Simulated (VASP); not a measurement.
## A VASP 6.6.1 single-point calculation on LaAs

INCAR

```
ISPIN = 2
GGA = PE
NELM = 93
SIGMA = 0.05
ISMEAR = -5
LASPH = .TRUE.
MAGMOM = 3 3
LCHARG = .FALSE.
LWAVE = .FALSE.
IBRION = -1
LREAL = .FALSE.
EDIFF = 1E-5
PREC = Accurate
NBANDS = 15
ISIF = 2
NSW = 0
ENCUT = 520
```

KPOINTS

```
KPOINTS created by Atomic Simulation Environment
0
Gamma
8 8 8
0 0 0
```

POSCAR

```
La As
 1.0000000000000000
    -0.0000000000000000    3.1020285084932606    3.1020285084932606
     3.1020285084932606    0.0000000000000000    3.1020285084932606
     3.1020285084932606    3.1020285084932606   -0.0000000000000000
 La  As
   1   1
Cartesian
  3.1020285084932602  3.1020285084932602  3.1020285084932602
 -0.0000000000000000  0.0000000000000000 -0.0000000000000000
```

The recommended PBE PAW datasets give the neutral cell 16 valence electrons.

Command

```
mpirun -np 1 vasp_std
```

Problem. How does this run end, and what does it give?

Solution. It converged. Results: pressure -0.2 GPa; magnetic moment of the cell 0.00 μB.

OSZICAR

```
N       E                     dE             d eps       ncg     rms          rms(c)
DAV:   1     0.130927065622E+03    0.13093E+03   -0.65578E+03  1748   0.142E+03
DAV:   2     0.328064560309E+01   -0.12765E+03   -0.11839E+03  2178   0.204E+02
DAV:   3    -0.912761884160E+01   -0.12408E+02   -0.12068E+02  2445   0.985E+01
DAV:   4    -0.991593897900E+01   -0.78832E+00   -0.77830E+00  3207   0.165E+01
DAV:   5    -0.993889214769E+01   -0.22953E-01   -0.22847E-01  2165   0.275E+00    0.111E+01
DAV:   6    -0.126121145290E+02   -0.26732E+01   -0.13066E+00  2866   0.670E+00    0.340E+00
DAV:   7    -0.126900898278E+02   -0.77975E-01   -0.27623E-01  2953   0.355E+00    0.154E+00
DAV:   8    -0.127005915261E+02   -0.10502E-01   -0.63120E-02  2883   0.229E+00    0.967E-01
DAV:   9    -0.127003844104E+02    0.20712E-03   -0.11349E-02  3151   0.128E+00    0.395E-01
DAV:  10    -0.127003076129E+02    0.76798E-04   -0.31553E-03  2984   0.625E-01    0.130E-01
DAV:  11    -0.127002938646E+02    0.13748E-04   -0.10165E-03  2784   0.381E-01    0.921E-02
DAV:  12    -0.127001475957E+02    0.14627E-03   -0.24107E-04  2876   0.191E-01    0.381E-02
DAV:  13    -0.127001396899E+02    0.79058E-05   -0.48010E-05  2668   0.692E-02
   1 F= -.12700140E+02 E0= -.12700140E+02  d E =0.000000E+00  mag=    -0.0000
```

On sound settings PBE gives a gap of -0.18 eV on its mesh and a pressure of -0.3 GPa for the intended cell.

Run time: the VASP run behind this (2 atoms in its input) took 51 s of wall time on one MPI rank of Intel Xeon Platinum 8488C. The host was shared, so the time is rough.
